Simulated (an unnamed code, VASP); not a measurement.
## Cross-check of Li2Se between VASP and the unnamed code

Aim: how closely do two programs agree when they are given the same cell, functional and k mesh?

Main program and level: unnamed code; plane waves, with VASP 6.6.1 beside it; single point at PBEsol.

## Step 1: The structure

The structure is cubic, space group Fm-3m (No. 225). The conventional cell has a = 6.005 Å, b = 6.005 Å, c = 6.005 Å, α = 90.00°, β = 90.00°, γ = 90.00°. Nearest to Se lie 8 Li at 2.60 Å. Nearest to Li lie 4 Se at 2.60 Å. Farther neighbours and most contacts between anions are not listed.

Coordinates:

```cif
data_structure
_symmetry_space_group_name_H-M 'P 1'
_symmetry_Int_Tables_number 1
_cell_length_a 4.2462
_cell_length_b 4.2462
_cell_length_c 4.2462
_cell_angle_alpha 60.000
_cell_angle_beta 60.000
_cell_angle_gamma 60.000
_cell_volume 54.14
loop_
_atom_site_label
_atom_site_type_symbol
_atom_site_fract_x
_atom_site_fract_y
_atom_site_fract_z
_atom_site_occupancy
Se1 Se 0.00000 0.00000 0.00000 1
Li2 Li 0.75000 0.75000 0.75000 1
Li3 Li 0.25000 0.25000 0.25000 1
```

## Step 2: unnamed code: single point, PBEsol

The unnamed code runs on its default PAW (the set named soft_2) files.

A single point gives forces, pressure and levels at one fixed geometry, so differences don't come from the geometry; what else differs is listed under the comparison.

input.yaml

```yaml
crystal:
  lattice:
    - [0.0, 3.0025, 3.0025]
    - [3.0025, 0.0, 3.0025]
    - [3.0025, 3.0025, 0.0]
  atoms:
    - { symbol: Se, position: [0.0, 0.0, 0.0] }
    - { symbol: Li, position: [0.75, 0.75, 0.75] }
    - { symbol: Li, position: [0.25, 0.25, 0.25] }
hamiltonian:
  xc: pbesol
  pseudopotentials: { kind: paw }
kpoints:
  mp_grid: { grid: [6, 6, 6] }
scf:
  occupations: { method: gaussian, width: 0.05 }
  n_extra_bands: 4
output:
  forces: true
  stress: true
  eigenvalues: true
```

Run with:

```console
> dft run input.yaml --threads 2 --pin off --max-ram 4608MiB --backend cpu --events-out ev --progress --plain --runs-dir out
```

Numbers of over 12 decimals in the logs are rounded to 6 here.

The program printed:

```text
scf.n_extra_bands = 4 over 11 filled bands (N_el = 22.0): the run solves 15 bands
Engine: dft, aarch64-unknown-linux-gnu
Pseudopotentials: kind: paw
Pseudopotential: Se, paw, valence charge 16, recommended cutoff 420 eV (normal), Se.paw
Pseudopotential: Li, paw, valence charge 3, recommended cutoff 420 eV (normal), Li.paw
Functional definition: PBEsol
  exchange = pbesol_x
  correlation = pbesol_c
Crystal: 3 atoms, lattice volume = 54.135 Å³
Basis set: ecut = 420 eV, 1067 PW (Γ), exchange–correlation on 60×60×60 points (8 copies of the dense FFT grid, shifted against one another)
Bands: 15, of which v1, the nominal top of the filled ones, is band 11 counted from 1 (10 counted from 0)
Symmetry: 48 space group operations
Space group: Fm-3m (ITA 225), of the structure as read, at distance tolerance 3.8e-5 Å
k-points: 16 of 216
Non-local potential: Se, projectors of the file, l = 0: 2, l = 1: 2, l = 2: 3, l = 3: 1
Non-local potential: Li, projectors of the file, l = 0: 3, l = 1: 2, l = 2: 1
PAW form: soft (Blöchl's): semilocal exchange-correlation on the pseudo side does not see the compensation charge
PAW frozen core: Se, regenerated for the run's functional, and the local potential with it (the file was generated under x = pbe(κ = 0.804, μ = 0.219515), c = pbe(β = 0.066725))
PAW one-centre angular grid: Se, 590 points (default); XC on 64 Gauss nodes
PAW one-centre angular grid: Li, 110 points (default); XC on 64 Gauss nodes
Initial density: superposition of atomic densities (neutral atoms: chi_scale 0, normalization atom), corrected by the library's trained network
Initial wavefunctions: pseudopotential atomic-orbital guess
Functional: x = pbesol(κ = 0.804, μ = 0.123457), c = pbesol(β = 0.046)
SCF iter   1: F=—  HF=-5833.971491 eV  |F-HF|=—  |Δ(HF+E_count)|=         —  Δρ=1.89e-3  dr2=1.51e-3  ethr=1.77e-3  ⟨swp⟩=4.9  Hψ=1082  notcnv=0
preconditioner: auto → none  [insulator: Δε(μ)=2.827 eV  Ē_g=10.320 eV  σ=0.050 eV  W_gap=1.00  n_scr=14 (ndim 8)  ℏωp=14.3 eV  f_vac=0.048  D(μ)=0.00/eV (n_scr^D=0)  ε∞_Penn≈2.9]
SCF iter   2: F=—  HF=-5833.969957 eV  |F-HF|=—  |Δ(HF+E_count)|=   1.53e-3  Δρ=8.08e-4  dr2=2.53e-4  ethr=6.88e-6  ⟨swp⟩=2.0  Hψ=466  notcnv=0
SCF iter   3: F=—  HF=-5833.969815 eV  |F-HF|=—  |Δ(HF+E_count)|=   1.42e-4  Δρ=1.90e-4  dr2=1.71e-5  ethr=1.15e-6  ⟨swp⟩=2.0  Hψ=336  notcnv=0
SCF iter   4: F=—  HF=-5833.969810 eV  |F-HF|=—  |Δ(HF+E_count)|=   5.27e-6  Δρ=1.56e-4  dr2=2.49e-5  ethr=7.77e-8  ⟨swp⟩=2.0  Hψ=416  notcnv=0
SCF iter   5: F=—  HF=-5833.969797 eV  |F-HF|=—  |Δ(HF+E_count)|=   1.23e-5  Δρ=1.83e-5  dr2=3.75e-7  ethr=7.77e-8  ⟨swp⟩=2.0  Hψ=416  notcnv=0
SCF iter   6: F=-5833.969797 eV  HF=-5833.969797 eV  |F-HF|=1.30e-8  |Δ(HF+E_count)|=   1.64e-7  Δρ=3.63e-6  dr2=1.25e-8  ethr=4.55e-10  ⟨swp⟩=4.8  Hψ=989  notcnv=0
SCF 1 converged in 6 iterations: F = -5833.969797 eV  dr2 = 1.25e-8
  greatest PAW one-centre occupation: 1.000 electrons in one spin orbital (limit 2), on the Se atom at site 0 (counted from 0), in its partial waves of l = 2
SCF converged after 6 iterations
Free energy (F): -5833.969797 eV
Harris-Foulkes:  -5833.969797 eV  (|F-HF|=1.30e-8)
Internal energy: -5833.969797 eV  (E = F + TS)
E sigma→0 (E₀):  -5833.969797 eV
Fermi energy:    4.744186 eV
--- Per-component energies (eV) ---
  E_band       = -590.136992
  E_kinetic    = 163.994864
  E_local      = -3022.636223  (includes V_loc(G=0)·N_el)
  E_nonlocal   = -659.709442
  E_hartree    = 1430.072726
  E_xc         = -125.702663
  E_vxc        = -127.176170  (∫ρ·V_xc dr)
  E_paw        = -1906.660999  (= ΣΔE_a)
  E_vpaw       = 195.238038  (= ΣTr[D̂ρ^β])
  E_aug_tail   = -0.000438  (compensation charges beyond the density's cutoff)
  E_ewald      = -1714.336072
  E_core_change = 1.008450  (= ΣΔE_core)
  E_smearing   = -0.000000  (= −TS)
  E_closure    = 0.000000  (closes the sum)
  Σ components = -5833.969797   (vs F -5833.969797, Δ=0.00e0)
--- Forces (eV/Å), atoms counted from 1 ---
  atom   1  Se     0.00000000    -0.00000000    -0.00000000
  atom   2  Li     0.00000000    -0.00000000     0.00000000
  atom   3  Li     0.00000000     0.00000000     0.00000000
  max |Σ_I F_I| component: 1.85e-17 eV/Å
--- Stress (GPa, compression-positive) ---
       -0.993720       0.000000       0.000000
        0.000000      -0.993720       0.000000
        0.000000       0.000000      -0.993720
  P = ⅓ Tr σ = -0.9937 GPa (-9.937 kbar)
--- Band table (eV; the first three rows and the last of 16) ---
  k-point 0: bands = [... 7 lower, -8.0902, 3.3238, 3.3238, 3.3238, 6.5588, 8.8988, 8.8988, 8.8988]
  k-point 1: bands = [... 7 lower, -8.0066, 2.2827, 3.1693, 3.1693, 7.3073, 9.2605, 9.2605, 9.5227]
  k-point 2: bands = [... 7 lower, -7.8256, 0.9273, 2.9080, 2.9080, 8.0558, 9.3933, 9.3933, 10.6620]
  k-point 15: bands = [... 7 lower, -7.6117, 1.2110, 1.6178, 1.6277, 7.4552, 10.3302, 10.7787, 12.5447]
```

Wall time 1.1 s (2 threads of Arm Neoverse N1, shared host); peak memory 0.29 GiB; 1.7 s of CPU time.

The run ends at a pressure of -0.99 GPa.

## Step 3: VASP: single point, PBEsol

The same cell, functional, mesh and smearing now go to VASP, with its own data sets and cutoff.

Lines of VASP's logs that name or quote its potential files are left out.

INCAR

```
SYSTEM = Li2Se
PREC = Accurate
ENCUT = 650
EDIFF = 1E-05
NELM = 100
ISMEAR = 0
SIGMA = 0.05
LREAL = .FALSE.
ALGO = Normal
GGA = PS
NBANDS = 12
LORBIT = 11
LWAVE = .FALSE.
LCHARG = .FALSE.
KPAR = 4
```

POSCAR

```
Li2Se
1.0
    0.0000000000      3.0025000000      3.0025000000
    3.0025000000      0.0000000000      3.0025000000
    3.0025000000      3.0025000000      0.0000000000
Se Li
1 2
Direct
    0.0000000000      0.0000000000      0.0000000000
    0.7500000000      0.7500000000      0.7500000000
    0.2500000000      0.2500000000      0.2500000000
```

KPOINTS

```
Automatic mesh
0
Gamma
6 6 6
0 0 0
```

Potentials, in the order of the species: Se and Li_sv (PBE family, release 64).

Run with:

```console
> mpirun -np 4 vasp_std
```

The program printed:

```text
[banner, memory and clock lines left out]
running    4 mpi-ranks, on    1 nodes
 distrk:  each k-point on    1 cores,    4 groups
 distr:  one band on    1 cores,    1 groups

 POSCAR found type information on POSCAR SeLi
 POSCAR found :  2 types and       3 ions
|                                                                             |
|               ----> ADVICE to this user running VASP <----                  |
|                                                                             |
|     You enforced a specific xc type in the INCAR file but a different       |
|     [... a line on the potential file left out ...]
|     I HOPE YOU KNOW WHAT YOU ARE DOING!                                     |
|                                                                             |

 LDA part: xc-table for (Slater+PW92), standard interpolation
 POSCAR, INCAR and KPOINTS ok, starting setup
 FFT: planning ... GRIDC
 FFT: planning ... GRID_SOFT
 FFT: planning ... GRID
 WAVECAR not read
 entering main loop
       N       E                     dE             d eps       ncg     rms          rms(c)
DAV:   1     0.435961495360E+02    0.43596E+02   -0.62784E+03   384   0.113E+03
DAV:   2    -0.508735931139E+01   -0.48684E+02   -0.46098E+02   476   0.203E+02
DAV:   3    -0.115844185169E+02   -0.64971E+01   -0.64629E+01   680   0.487E+01
DAV:   4    -0.117624800678E+02   -0.17806E+00   -0.17799E+00   544   0.101E+01
DAV:   5    -0.117653747937E+02   -0.28947E-02   -0.28945E-02   568   0.113E+00    0.276E+00
DAV:   6    -0.115778561119E+02    0.18752E+00   -0.24125E-01   460   0.205E+00    0.166E+00
DAV:   7    -0.115525660667E+02    0.25290E-01   -0.10936E-01   504   0.153E+00    0.692E-01
DAV:   8    -0.115560159648E+02   -0.34499E-02   -0.16529E-02   536   0.808E-01    0.248E-01
DAV:   9    -0.115558599283E+02    0.15604E-03   -0.53448E-04   512   0.148E-01    0.150E-01
DAV:  10    -0.115559959197E+02   -0.13599E-03   -0.33892E-04   436   0.108E-01    0.529E-02
DAV:  11    -0.115559979850E+02   -0.20653E-05   -0.25838E-05   484   0.384E-02
   1 F= -.11555998E+02 E0= -.11555998E+02  d E =-.375355E-14
```

Hardware: 4 MPI ranks of Intel Xeon 6975P-C (Granite Rapids), shared host.

Parts of OUTCAR (step 3):

```text
ion  position               nearest neighbor table
   1  0.000  0.000  0.000-   2 2.60   3 2.60   2 2.60   2 2.60   2 2.60   3 2.60   3 2.60   3 2.60

  LATTYP: Found a face centered cubic cell.
 ALAT       =     6.0050000000

 Subroutine GETGRP returns: Found 48 space group operations
 (whereof 48 operations were pure point group operations)

The static configuration has the point symmetry O_h .

 Found     16 irreducible k-points:

   k-points           NKPTS =     16   k-points in BZ     NKDIM =     16   number of bands    NBANDS=     12

   dimension x,y,z NGX =    36 NGY =   36 NGZ =   36
   dimension x,y,z NGXF=    72 NGYF=   72 NGZF=   72

   ENCUT  =  650.0 eV  47.77 Ry    6.91 a.u.   8.83  8.83  8.83*2*pi/ulx,y,z

   NELECT =      12.0000    total number of electrons

 k-points in reciprocal lattice and weights: Automatic mesh
   0.00000000  0.00000000  0.00000000       0.005
   0.16666667  0.00000000  0.00000000       0.037
   0.33333333  0.00000000  0.00000000       0.037
   0.50000000  0.00000000  0.00000000       0.019
   0.16666667  0.16666667  0.00000000       0.028
   0.33333333  0.16666667  0.00000000       0.111
   0.50000000  0.16666667  0.00000000       0.111
  -0.33333333  0.16666667  0.00000000       0.111
  -0.16666667  0.16666667  0.00000000       0.056
[...]
-0.33333333  0.33333333  0.16666667       0.111
  -0.33333333  0.50000000  0.16666667       0.056

 average (electrostatic) potential at core
       1 -55.2308       2 -62.4253       3 -62.4253

 E-fermi :   1.1717

 k-point     1 :       0.0000    0.0000    0.0000
  band No.  band energies     occupation
    ...
      2     -43.0778      2.00000
      3     -10.4883      2.00000
      4       0.9198      2.00000
      5       0.9198      2.00000
      6       0.9198      2.00000
      7       4.1611      0.00000
      8       6.4849      0.00000
      9       6.4849      0.00000
     10       6.4849      0.00000
     11      11.4566      0.00000
    ...

 k-point     2 :       0.1667    0.0000    0.0000
  band No.  band energies     occupation
    ...
      2     -43.0792      2.00000
      3     -10.4042      2.00000
      4      -0.1220      2.00000
      5       0.7651      2.00000
      6       0.7651      2.00000
      7       4.9081      0.00000
      8       6.8464      0.00000
      9       6.8465      0.00000
     10       7.1125      0.00000
     11       9.9602      0.00000
    ...

 k-point     3 :       0.3333    0.0000    0.0000
  band No.  band energies     occupation
    ...
      2     -43.0836      2.00000
      3     -10.2223      2.00000
      4      -1.4789      2.00000
      5       0.5034      2.00000
      6       0.5034      2.00000
      7       5.6561      0.00000
      8       6.9785      0.00000
      9       6.9785      0.00000
     10       8.2552      0.00000
     11      10.4327      0.00000
    ...

  Total       -0.3567116     -0.3567116     -0.3567116      0.0000000      0.0000000      0.0000000
  in kB      -10.5572004    -10.5572004    -10.5572004      0.0000000      0.0000000      0.0000000
  external PRESSURE =     -10.5572004 kB  Pullay stress =       0.0000000 kB

  energy-cutoff  :      650.00
  volume of cell :       54.14
      direct lattice vectors                 reciprocal lattice vectors
     0.000000000  3.002500000  3.002500000    -0.166527893  0.166527893  0.166527893
     3.002500000  0.000000000  3.002500000     0.166527893 -0.166527893  0.166527893
     3.002500000  3.002500000  0.000000000     0.166527893  0.166527893 -0.166527893

 POSITION                                       TOTAL-FORCE (eV/Angst)
 -----------------------------------------------------------------------------------
      0.00000      0.00000      0.00000        -0.000000     -0.000000     -0.000000
      4.50375      4.50375      4.50375         0.000000      0.000000      0.000000
      1.50125      1.50125      1.50125        -0.000000     -0.000000     -0.000000
 -----------------------------------------------------------------------------------
    total drift:                                0.000000      0.000000      0.000000

  FREE ENERGIE OF THE ION-ELECTRON SYSTEM (eV)
  ---------------------------------------------------
  free  energy   TOTEN  =       -11.5559979850 eV

  energy  without entropy=      -11.5559979850  energy(sigma->0) =      -11.55599799

 total charge
# of ion       s       p       d       tot
------------------------------------------
    1        1.422   2.488   0.004   3.915
    2        2.019   0.058   0.000   2.077
    3        2.019   0.058   0.000   2.077
--------------------------------------------------
tot          5.460   2.604   0.004   8.068

[... 3 further parts left out ...]
```

The run ends at a pressure of -1.06 GPa.

## Step 4: Differences

Known differences besides the potentials themselves: the data sets hold 22 valence electrons in the unnamed code (default PAW (the set named soft_2) files) and 12 in VASP; the cutoff is 420 eV in the unnamed code and 650 eV in VASP; the unnamed code makes its cores anew for this functional, VASP keeps those of its PBE data sets; VASP leaves aspherical gradient terms in its spheres out (LASPH is not set), the unnamed code keeps them. Total energies have different zeros and are not compared.

The two programs side by side:

| quantity | unnamed code | VASP | difference |
| --- | --- | --- | --- |
| pressure (GPa) | -0.99 | -1.06 | +0.06 |
| gap on the k mesh (eV) | 2.841 | 2.832 | +0.009 |

A gap on the mesh is an upper bound, since the band edges may lie between its points.

## Step 5: What the set-up changes

Further runs change the set-up of one program: the unnamed code's method, potentials or start, or VASP's data sets, cutoff or form of LDA. The table gives the unnamed code less VASP for each quantity, since a change that brings one quantity closer may part another.

| run | pressure (GPa) | gap on the k mesh (eV) |
| --- | --- | --- |
| as above | 0.062 | 0.0086 |
| unnamed code's all-electron LAPW method | 0.049 | 0.0084 |

The further unnamed-code run took 3.7 s on 2 threads of Arm Neoverse N1, shared host.

## Step 6: Outcome

```
difference in gap on the k mesh (single point, PBEsol) : 0.0086 eV
```

The difference in gap on the k mesh is 0.0086 eV (single point, PBEsol), within the 0.08 eV picked in this series as the mark of a large difference. For single point, PBEsol, no further run moves any of the tabulated differences by more than a quarter of its size. How closely two codes agree says nothing of how well the functional describes the real material.

[Lines on the potential files, build, host, timing and source positions are cut from VASP's logs without a mark.]

[Logs are printed without paths, hosts, clocks, repeated set-up lines and the standing remarks that a program may print on its own settings, such as how far it seeks lower states.]

[Hosts, paths, dates, database ids (printed as entryN), source tags and the programs' standing remarks are cut or masked in the printed files.]
